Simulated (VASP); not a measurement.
The system is Mo3Pt.

```
CELL_PARAMETERS angstrom
3.97398 0.00000 0.00000
0.00000 3.97398 0.00000
0.00000 0.00000 3.97398
ATOMIC_POSITIONS crystal
Mo 0.00000 0.50000 0.50000
Mo 0.50000 0.00000 0.50000
Mo 0.50000 0.50000 0.00000
Pt 0.00000 0.00000 0.00000
```

| Property | Result |
| --- | --- |
| Program | VASP 6.6.1 |
| Task | relaxation of cell and atoms |
| Functional | LDA |
| Potentials or basis | VASP PAW LDA potentials, release 64 (Mo_sv, Pt) |
| Cutoff | 600 eV |
| k mesh | 7 × 7 × 7 |
| Occupations | gaussian, width 0.1 eV |
| Spin | no spin polarisation |

At the start: pressure -13.6 GPa; volume 15.69 Å³/atom.

Problem. How do energy, volume and symmetry change on relaxing?

Solution. Over 4 steps the energy falls by 34.6 meV/atom and the volume is 14.92 Å³/atom (-4.9 %); space group Pm-3m (No. 221, to 0.1 Å) before and after.

The path:
```csv
step,energy change (eV),largest force (eV/Å),pressure (GPa),volume (Å³)
1,0.0000,0.0000,-13.61,62.76
2,1.2330,0.0000,61.04,51.42
3,-0.1378,0.0000,-0.85,59.82
4,-0.1383,0.0000,-0.16,59.68
```

Final structure:
```xyz
4
Lattice="3.9079 0.0000 0.0000 0.0000 3.9079 0.0000 0.0000 0.0000 3.9079" Properties=species:S:1:pos:R:3 pbc="T T T"
Mo    0.0000    1.9539    1.9539
Mo    1.9539    0.0000    1.9539
Mo    1.9539    1.9539    0.0000
Pt    0.0000    0.0000    0.0000
```

The LDA cell relaxation behind this (4 atoms in its input) took 52 s of wall time on one MPI rank of AMD EPYC 9R45 (Zen 5). Launch command: `mpirun -np 1 vasp_std > vasp.out`. The host was shared with other jobs.
